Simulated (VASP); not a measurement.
# KI in VASP: a series of runs

The runs below take KI through single point, molecular dynamics, with r2SCAN, PBEsol.

Program: VASP 6.6.1. These are calculated values, not measurements. Logs are shortened: lines on timing, memory, paths and dates and some standing lists are left out, and cuts for length are marked.

## 1. The cell of the first run

The typed cell holds 2 atoms: a = 5.013 Å, b = 5.013 Å, c = 5.013 Å, α = 60.00°, β = 60.00°, γ = 60.00°.

## 2. Single point, r2SCAN

POSCAR reads:

```
KI
1.0
    0.0000000000      3.5445661619      3.5445661619
    3.5445661619      0.0000000000      3.5445661619
    3.5445661619      3.5445661619      0.0000000000
K I
1 1
Direct
   -0.0011719347      0.0025382514     -0.0051896337
    0.5002218661      0.4994959663      0.5008436629
```

INCAR.step1 reads:

```
ALGO = Normal
EDIFF = 1E-4
ENCUT = 520
GGA = PE
ISMEAR = -1
LASPH = True
LCHARG = False
LREAL = False
LWAVE = True
NBANDS = 15
NELM = 100
PREC = Accurate
SIGMA = 0.02
```

INCAR.step2 reads:

```
ALGO = Normal
EDIFF = 1E-6
ENCUT = 520
ISIF = 2
ISMEAR = -1
ISTART = 1
LASPH = True
LCHARG = False
LMIXTAU = True
LREAL = False
LWAVE = False
METAGGA = R2SCAN
NBANDS = 15
NELM = 100
PREC = Accurate
SIGMA = 0.02
```

KPOINTS reads:

```
k-points
0
Gamma
  4 4 4
```

Potentials or basis: VASP PAW PBE potentials, release 64 (K_sv, I).

The run is started by

```sh
$ cat potpaw_PBE.64/K_sv/POTCAR potpaw_PBE.64/I/POTCAR > POTCAR
$ cp INCAR.step1 INCAR
$ mpirun -np 1 vasp_std > vasp.out
$ cp INCAR.step2 INCAR
$ mpirun -np 1 vasp_std > vasp.out
```

OUTCAR:

```text
EDIFF = 1E-6
   ENCUT = 520
   ISIF = 2
   ISMEAR = -1
   ISTART = 1
   LASPH = True
   LREAL = False
   METAGGA = R2SCAN
   NELM = 100
   PREC = Accurate

 ion  position               nearest neighbor table
   1  0.999  0.003  0.995-   2 3.52   2 3.53   2 3.54   2 3.55   2 3.56   2 3.57
   2  0.500  0.499  0.501-   1 3.52   1 3.53   1 3.54   1 3.55   1 3.56   1 3.57

  LATTYP: Found a face centered cubic cell.
 ALAT       =     7.0891323238

  Lattice vectors:

 A1 = (   0.0000000000,   3.5445661619,   3.5445661619)
 A2 = (   3.5445661619,   0.0000000000,   3.5445661619)
 A3 = (   3.5445661619,   3.5445661619,   0.0000000000)

Analysis of symmetry for initial positions (statically):
=====================================================================
 Subroutine PRICEL returns:
 Original cell was already a primitive cell.

 Routine SETGRP: Setting up the symmetry group for a
 face centered cubic supercell.

 Subroutine GETGRP returns: Found  1 space group operations
 (whereof  1 operations were pure point group operations)
 out of a pool of 48 trial point group operations.

The static configuration has the point symmetry C_1 .

Analysis of symmetry for dynamics (positions and initial velocities):
=====================================================================
 Subroutine PRICEL returns:
 Original cell was already a primitive cell.

 Routine SETGRP: Setting up the symmetry group for a
 face centered cubic supercell.

 Subroutine GETGRP returns: Found  1 space group operations
 (whereof  1 operations were pure point group operations)
 out of a pool of 48 trial point group operations.

The dynamic configuration has the point symmetry C_1 .

 Subroutine INISYM returns: Found  1 space group operations
 (whereof  1 operations are pure point group operations),
 and found     1 'primitive' translations

----------------------------------------------------------------------------------------

                                     Primitive cell

  volume of cell :      89.0675

  direct lattice vectors                    reciprocal lattice vectors
     0.000000000  3.544566162  3.544566162    -0.141060987  0.141060987  0.141060987
     3.544566162  0.000000000  3.544566162     0.141060987 -0.141060987  0.141060987
     3.544566162  3.544566162  0.000000000     0.141060987  0.141060987 -0.141060987

  length of vectors
     5.012773539  5.012773539  5.012773539     0.244324796  0.244324796  0.244324796

  position of ions in fractional coordinates (direct lattice)
     0.998828065  0.002538251  0.994810366
     0.500221866  0.499495966  0.500843663

  ion indices of the primitive-cell ions
   primitive index   ion index
                 1           1
                 2           2

----------------------------------------------------------------------------------------

 KPOINTS: k-points

Automatic generation of k-mesh.
 Grid dimensions read from file:
 generate k-points for:    4    4    4

 Generating k-lattice:

  Cartesian coordinates                     Fractional coordinates (reciprocal lattice)
    -0.035265247  0.035265247  0.035265247     0.250000000  0.000000000  0.000000000
     0.035265247 -0.035265247  0.035265247     0.000000000  0.250000000  0.000000000
     0.035265247  0.035265247 -0.035265247     0.000000000  0.000000000  0.250000000

  Length of vectors
     0.061081199  0.061081199  0.061081199

  Shift w.r.t. Gamma in fractional coordinates (k-lattice)
     0.000000000  0.000000000  0.000000000

 Subroutine IBZKPT returns following result:
 ===========================================

 Found     36 irreducible k-points:

 Following reciprocal coordinates:
            Coordinates               Weight
  0.000000  0.000000  0.000000      1.000000
  0.250000  0.000000  0.000000      2.000000
  0.000000  0.250000  0.000000      2.000000
  0.000000  0.000000  0.250000      2.000000
  0.250000  0.250000  0.250000      2.000000
  0.500000  0.000000  0.000000      1.000000
[... 16 lines left out ...]
  0.250000  0.500000  0.500000      2.000000
  0.500000  0.000000  0.250000      2.000000
 [... further k-points ...]
   k-points           NKPTS =     36   k-points in BZ     NKDIM =     36   number of bands    NBANDS=     15
   number of dos      NEDOS =    301   number of ions     NIONS =      2
   total plane-waves  NPLWV =  64000
   dimension x,y,z NGX =    40 NGY =   40 NGZ =   40
   dimension x,y,z NGXF=    80 NGYF=   80 NGZF=   80
   ions per type =               1   1
   NGX,Y,Z   is equivalent  to a cutoff of  13.27, 13.27, 13.27 a.u.
   NGXF,Y,Z  is equivalent  to a cutoff of  26.53, 26.53, 26.53 a.u.
 SYSTEM =  unknown system
   PREC   = accura    normal or accurate (medium, high low for compatibility)
   ISTART =      1    job   : 0-new  1-cont  2-samecut
   ICHARG =      0    charge: 1-file 2-atom 10-const
   ISPIN  =      1    spin polarized calculation?
   LNONCOLLINEAR =      F non collinear calculations
   LSORBIT =      F    spin-orbit coupling
   LASPH  =      T    aspherical Exc in radial PAW
   ENCUT  =  520.0 eV  38.22 Ry    6.18 a.u.   9.32  9.32  9.32*2*pi/ulx,y,z
   NELM   =    100;   NELMIN=  2; NELMDL=  0     # of ELM steps
   EDIFF  = 0.1E-05   stopping-criterion for ELM
   LREAL  =      F    real-space projection
   EDIFFG = 0.1E-04   stopping-criterion for IOM
   NSW    =      0    number of steps for IOM
   IBRION =     -1    ionic relax: 0-MD 1-quasi-New 2-CG
   NFREE  =      0    steps in history (QN), initial steepest desc. (CG)
   ISIF   =      2    stress and relaxation
   ISYM   =      2    0-nonsym 1-usesym 2-fastsym
   POTIM  = 0.5000    time-step for ionic-motion
   TEBEG  =    0.0;   TEEND  =   0.0 temperature during run
   PSTRESS=    0.0 pullay stress
   NELECT =      16.0000    total number of electrons
   NUPDOWN=      -1.0000    fix difference up-down
   EMIN   =  10.00;   EMAX   =-10.00  energy-range for DOS
   EFERMI =   0.00;   METHOD = LEGACY
   ISMEAR =    -1;   SIGMA  =   0.02  broadening in eV -4-tet -1-fermi 0-gaus
   EFERMI_NEDOS =   21; number of points for ismear=-14 and -15
   IALGO  =     38    algorithm
   IMIX   =      4    mixing-type and parameters
     AMIX     =   0.40;   BMIX     =  1.00
     AMIX_MAG =   1.60;   BMIX_MAG =  1.00
  volume/ion in A,a.u.               =      44.53       300.53
  Fermi-wavevector in a.u.,A,eV,Ry     =   0.923723  1.745583 11.609363  0.853264
  Thomas-Fermi vector in A             =   2.049391
   LORBIT       =      0    0 simple, 1 ext, 2 COOP (PROOUT), +10 PAW based schemes
   METAGGA = R2SCAN    functional components
   LHFCALC =     F    Hartree Fock is set to
   AEXX    =    0.0000 exact exchange contribution
   IVDW    =     0    specifies the selected vdW correction
   LEPSILON=     F    determine dielectric tensor
   LRPA    =     F    only Hartree local field effects (RPA)
 non-spin polarized calculation
  energy-cutoff  :      520.00
  volume of cell :       89.07
 maximum number of plane-waves:      2421
 NGX is ok and might be reduce to    40
   NGX = 19   NGY = 19   NGZ = 19

 number of electron      16.0000000 magnetization

 Free energy of the ion-electron system (eV)
  ---------------------------------------------------
  ext. energy  EPLUGINS =         0.00000000
  ---------------------------------------------------
  free energy    TOTEN  =       -33.98322688 eV

  energy without entropy =      -33.98322688  energy(sigma->0) =      -33.98322688

 E-fermi :  -0.3879     XC(G=0):  -7.4756

 val. band max:       -0.8060795148   @ k =   0.0000   0.0000   0.0000
 cond. band min:       3.7760950764   @ k =   0.0000   0.0000   0.0000
 fundamental gap:      4.5821745912
 Fermi energy:        -0.3879436915

 k-point     1 :       0.0000    0.0000    0.0000
  band No.  band energies     occupation
      1     -30.4830      2.00000
      2     -13.1971      2.00000
      3     -13.1969      2.00000
      4     -13.1969      2.00000
      5     -11.6031      2.00000
      6      -0.8062      2.00000
      7      -0.8061      2.00000
      8      -0.8061      2.00000
      9       3.7761      0.00000
     10       6.2470      0.00000
     11       6.2475      0.00000
     12       6.2480      0.00000
     13       7.0918      0.00000
     14       7.0926      0.00000
     15       9.4452      0.00000

 k-point     2 :       0.2500    0.0000    0.0000
  band No.  band energies     occupation
      1     -30.4821      2.00000
      2     -13.2716      2.00000
      3     -13.1979      2.00000
      4     -13.1978      2.00000
      5     -11.4608      2.00000
      6      -1.5418      2.00000
      7      -0.9769      2.00000
      8      -0.9768      2.00000
      9       4.8300      0.00000
     10       6.3011      0.00000
     11       6.8817      0.00000
     12       6.8821      0.00000
     13       7.7985      0.00000
     14       7.8003      0.00000
     15      10.2652      0.00000

 k-point     3 :       0.0000    0.2500    0.0000
  band No.  band energies     occupation
      1     -30.4821      2.00000
      2     -13.2716      2.00000
      3     -13.1979      2.00000
      4     -13.1978      2.00000
      5     -11.4608      2.00000
      6      -1.5418      2.00000
      7      -0.9769      2.00000
      8      -0.9768      2.00000
      9       4.8300      0.00000
     10       6.3014      0.00000
     11       6.8818      0.00000
     12       6.8822      0.00000
     13       7.7984      0.00000
     14       7.7999      0.00000
     15      10.2651      0.00000

 k-point     4 :       0.0000    0.0000    0.2500
  band No.  band energies     occupation
      1     -30.4821      2.00000
      2     -13.2716      2.00000
      3     -13.1979      2.00000
      4     -13.1978      2.00000
      5     -11.4609      2.00000
      6      -1.5418      2.00000
      7      -0.9770      2.00000
      8      -0.9770      2.00000
      9       4.8300      0.00000
     10       6.3024      0.00000
     11       6.8822      0.00000
     12       6.8824      0.00000
     13       7.7979      0.00000
     14       7.7987      0.00000
     15      10.2647      0.00000
[... 307 lines left out ...]
 k-point    22 :      -0.2500    0.2500   -0.2500
  band No.  band energies     occupation
      1     -30.4808      2.00000
      2     -13.2823      2.00000
      3     -13.2143      2.00000
      4     -13.2064      2.00000
      5     -11.3869      2.00000
      6      -1.8247      2.00000
      7      -1.3431      2.00000
      8      -1.1545      2.00000
      9       5.3499      0.00000
     10       6.5421      0.00000
     11       7.1472      0.00000
     12       8.1383      0.00000
     13       8.6285      0.00000
     14       8.9823      0.00000
     15       9.7492      0.00000

 k-point    23 :       0.2500    0.5000    0.5000
  band No.  band energies     occupation
      1     -30.4808      2.00000
      2     -13.2822      2.00000
      3     -13.2142      2.00000
      4     -13.2064      2.00000
      5     -11.3870      2.00000
      6      -1.8247      2.00000
      7      -1.3432      2.00000
      8      -1.1545      2.00000
      9       5.3499      0.00000
     10       6.5425      0.00000
     11       7.1482      0.00000
     12       8.1389      0.00000
     13       8.6271      0.00000
     14       8.9826      0.00000
     15       9.7452      0.00000

 k-point    24 :       0.5000    0.0000    0.2500
  band No.  band energies     occupation
      1     -30.4808      2.00000
      2     -13.2823      2.00000
      3     -13.2143      2.00000
      4     -13.2064      2.00000
      5     -11.3869      2.00000
      6      -1.8247      2.00000
      7      -1.3430      2.00000
      8      -1.1545      2.00000
      9       5.3500      0.00000
     10       6.5421      0.00000
     11       7.1466      0.00000
     12       8.1379      0.00000
     13       8.6289      0.00000
     14       8.9825      0.00000
     15       9.7504      0.00000

 [... further k-points ...]

------------------------ aborting loop because EDIFF is reached ----------------------------------------

  FORCE on cell =-STRESS in cart. coord.  units (eV):
  Direction    XX          YY          ZZ          XY          YZ          ZX
  --------------------------------------------------------------------------------------
  -------------------------------------------------------------------------------------
  Total        0.0120738      0.0170246      0.0114050     -0.0006208      0.0003248      0.0001209
  in kB        0.2171873      0.3062436      0.2051576     -0.0111679      0.0058435      0.0021752
  external PRESSURE =       0.2428628 kB  Pullay stress =       0.0000000 kB

 VOLUME and BASIS-vectors are now :
 -----------------------------------------------------------------------------
  energy-cutoff  :      520.00
  volume of cell :       89.07
      direct lattice vectors                 reciprocal lattice vectors
     0.000000000  3.544566162  3.544566162    -0.141060987  0.141060987  0.141060987
     3.544566162  0.000000000  3.544566162     0.141060987 -0.141060987  0.141060987
     3.544566162  3.544566162  0.000000000     0.141060987  0.141060987 -0.141060987

 POSITION                                       TOTAL-FORCE (eV/Angst)
 -----------------------------------------------------------------------------------
      3.53517      7.06658      3.54941         0.011983      0.029860     -0.006603
      3.54577      3.54834      3.54357        -0.011983     -0.029860      0.006603
 -----------------------------------------------------------------------------------
    total drift:                               -0.000519     -0.000825      0.000268

  FREE ENERGIE OF THE ION-ELECTRON SYSTEM (eV)
  ---------------------------------------------------
  free  energy   TOTEN  =       -33.9832268837 eV

  energy  without entropy=      -33.9832268837  energy(sigma->0) =      -33.98322688
```

Wall time 2.1 min (1 thread of Intel Xeon Platinum 8559C (Emerald Rapids), shared host); peak memory 0.28 GiB.

What came out:

* Free energy: -33.9832 eV
* Pressure: 0.0 GPa
* Largest force: 0.033 eV/Å
* Band gap on the k mesh: 4.58 eV

Forces in eV/Å, atoms in the order of the input:
```
K    0.012  0.030 -0.007
I   -0.012 -0.030  0.007
```

Levels at points of the mesh, in eV from the valence-band top:
```csv
k point,band 5,band 6,band 7,band 8,band 9,band 10,band 11,band 12
"(0.00, 0.00, 0.00)",-10.80,0.00,0.00,0.00,4.58,7.05,7.05,7.05
"(0.50, 0.00, 0.00)",-10.52,-1.30,-0.33,-0.33,6.01,8.30,8.74,8.75
"(0.00, 0.50, 0.00)",-10.52,-1.30,-0.33,-0.33,6.01,8.30,8.74,8.75
"(0.00, 0.00, 0.50)",-10.52,-1.30,-0.33,-0.33,6.01,8.31,8.75,8.75
"(0.50, 0.50, 0.50)",-10.52,-1.30,-0.33,-0.33,6.01,8.30,8.74,8.75
"(0.50, 0.50, 0.00)",-10.65,-1.00,-0.37,-0.37,5.39,6.47,8.82,9.39
"(0.00, 0.50, 0.50)",-10.65,-1.00,-0.37,-0.37,5.39,6.47,8.82,9.39
"(0.50, 0.00, 0.50)",-10.65,-1.00,-0.37,-0.37,5.39,6.47,8.83,9.36
```

Caveat: the atoms stand as in a frame of molecular dynamics; the PAW data sets were made with another functional, which shifts forces and pressure a little; spin-orbit coupling is left out, which moves the levels of the heavy elements.

## 3. Single point, r2SCAN

POSCAR reads:

```
KI
1.0
    0.0000000000      3.5445661619      3.5445661619
    3.5445661619      0.0000000000      3.5445661619
    3.5445661619      3.5445661619      0.0000000000
K I
1 1
Direct
   -0.0047909954      0.0078209853     -0.0098697551
    0.5003007192      0.4996134701      0.5016393879
```

INCAR.step1 reads:

```
SYSTEM = KI
PREC = Accurate ; ENCUT = 520
ISMEAR = -1 ; SIGMA = 0.02
LREAL = .FALSE. ; LASPH = .TRUE.
NELM = 80 ; NBANDS = 15
GGA = PE ; ALGO = Normal
EDIFF = 1E-4 ; LWAVE = .TRUE.
LCHARG = .FALSE.
```

INCAR.step2 reads:

```
SYSTEM = KI
PREC = Accurate ; ENCUT = 520
EDIFF = 1E-7 ; ISMEAR = -1
SIGMA = 0.02 ; LREAL = .FALSE.
LASPH = .TRUE. ; NELM = 80
ALGO = Normal ; ISIF = 2
LWAVE = .FALSE. ; LCHARG = .FALSE.
METAGGA = R2SCAN ; LMIXTAU = .TRUE.
NBANDS = 15 ; ISTART = 1
```

KPOINTS reads:

```
regular mesh
0
G
  4 4 4
  0 0 0
```

Potentials or basis: VASP PAW PBE potentials, release 64 (K_sv, I).

The run is started by

```sh
$ cat potpaw_PBE.64/K_sv/POTCAR potpaw_PBE.64/I/POTCAR > POTCAR
$ cp INCAR.step1 INCAR
$ mpirun -np 1 vasp_std > vasp.out
$ cp INCAR.step2 INCAR
$ mpirun -np 1 vasp_std > vasp.out
```

Wall time 2.2 min (1 thread of Intel Xeon Platinum 8559C (Emerald Rapids), shared host); peak memory 0.28 GiB.

Results (log left out):

| Item | Value |
| --- | --- |
| Free energy | -33.9816 eV |
| Pressure | 0.0 GPa |
| Largest force | 0.070 eV/Å |
| Band gap on the k mesh | 4.58 eV |

Forces on the atoms (eV/Å):
```
K    0.013  0.067 -0.012
I   -0.013 -0.067  0.012
```

Levels at points of the mesh, in eV from the valence-band top:
| k point | band 5 | band 6 | band 7 | band 8 | band 9 | band 10 | band 11 | band 12 |
| --- | --- | --- | --- | --- | --- | --- | --- | --- |
| (0.00, 0.00, 0.00) | -10.80 | 0.00 | 0.00 | 0.00 | 4.58 | 7.05 | 7.06 | 7.06 |
| (0.50, 0.00, 0.00) | -10.52 | -1.30 | -0.33 | -0.33 | 6.01 | 8.29 | 8.74 | 8.75 |
| (0.00, 0.50, 0.00) | -10.52 | -1.30 | -0.33 | -0.33 | 6.01 | 8.30 | 8.74 | 8.75 |
| (0.00, 0.00, 0.50) | -10.52 | -1.30 | -0.33 | -0.33 | 6.01 | 8.30 | 8.74 | 8.75 |
| (0.50, 0.50, 0.50) | -10.52 | -1.30 | -0.33 | -0.33 | 6.01 | 8.30 | 8.74 | 8.75 |
| (0.50, 0.50, 0.00) | -10.65 | -1.00 | -0.37 | -0.37 | 5.39 | 6.47 | 8.83 | 9.39 |
| (0.00, 0.50, 0.50) | -10.65 | -1.00 | -0.37 | -0.37 | 5.39 | 6.47 | 8.83 | 9.39 |
| (0.50, 0.00, 0.50) | -10.65 | -1.00 | -0.37 | -0.37 | 5.39 | 6.47 | 8.83 | 9.28 |

Caveat: the atoms stand as in a frame of molecular dynamics; the PAW data sets were made with another functional, which shifts forces and pressure a little; spin-orbit coupling is left out, which moves the levels of the heavy elements.

(Part 1 of 2 ends here.)
